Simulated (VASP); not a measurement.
Write the native input for VASP 6.6.1 that does the following.

```
Task                   : single point
Functional             : PBEsol
Potentials or basis    : VASP PAW PBE potentials, release 64 (Y_sv, S)
Cutoff                 : 520 eV
k mesh                 : 12 × 12 × 12
Occupations            : fermi-dirac, width 0.1 eV
Spin                   : no spin polarisation
Dipole correction      : no
Further INCAR settings : ALGO = Normal; EDIFF = 1e-06; NBANDS = 16
```

The structure of YS lies in POSCAR:

```
YS
1.0
    0.0000000000      2.7303330770      2.7303330770
    2.7303330770      0.0000000000      2.7303330770
    2.7303330770      2.7303330770      0.0000000000
Y S
1 1
Direct
    0.5000000000      0.5000000000      0.5000000000
    0.0000000000      0.0000000000      0.0000000000
```

One way to write it, as run:

INCAR

```
PREC     = Accurate       # precision mode
ENCUT    = 520            # plane-wave cutoff, eV
EDIFF    = 1E-6           # SCF threshold, eV
ISMEAR   = -1             # smearing method
SIGMA    = 0.1            # smearing width, eV
LREAL    = F              # projectors in reciprocal space
LASPH    = T              # aspherical terms in the spheres
NELM     = 80             # most SCF steps
ALGO     = Normal         # electronic algorithm
ISIF     = 2              # what is computed and relaxed
LWAVE    = F              # write WAVECAR
LCHARG   = T              # write CHGCAR
GGA      = PS             # functional
LELF     = T              # ELF
LVHAR    = T            
NBANDS   = 16             # bands
```

KPOINTS

```
regular mesh
0
Gamma
  12 12 12
```

Potentials or basis: VASP PAW PBE potentials, release 64 (Y_sv, S).

Command:

```bash
$ cat potpaw_PBE.64/Y_sv/POTCAR potpaw_PBE.64/S/POTCAR > POTCAR
$ mpirun -np 1 vasp_std > vasp.out
```

Results of the run:

```
Pressure               : -0.1 GPa
Band gap on the k mesh : none (metal or under the smearing width)
```

Caveat: the PAW data sets were made with another functional, which shifts forces and pressure a little.

Wall time 42 s on 1 thread of Intel(R) Xeon(R) Platinum 8488C (Sapphire Rapids), with other jobs on the host, peak memory 0.21 GiB.
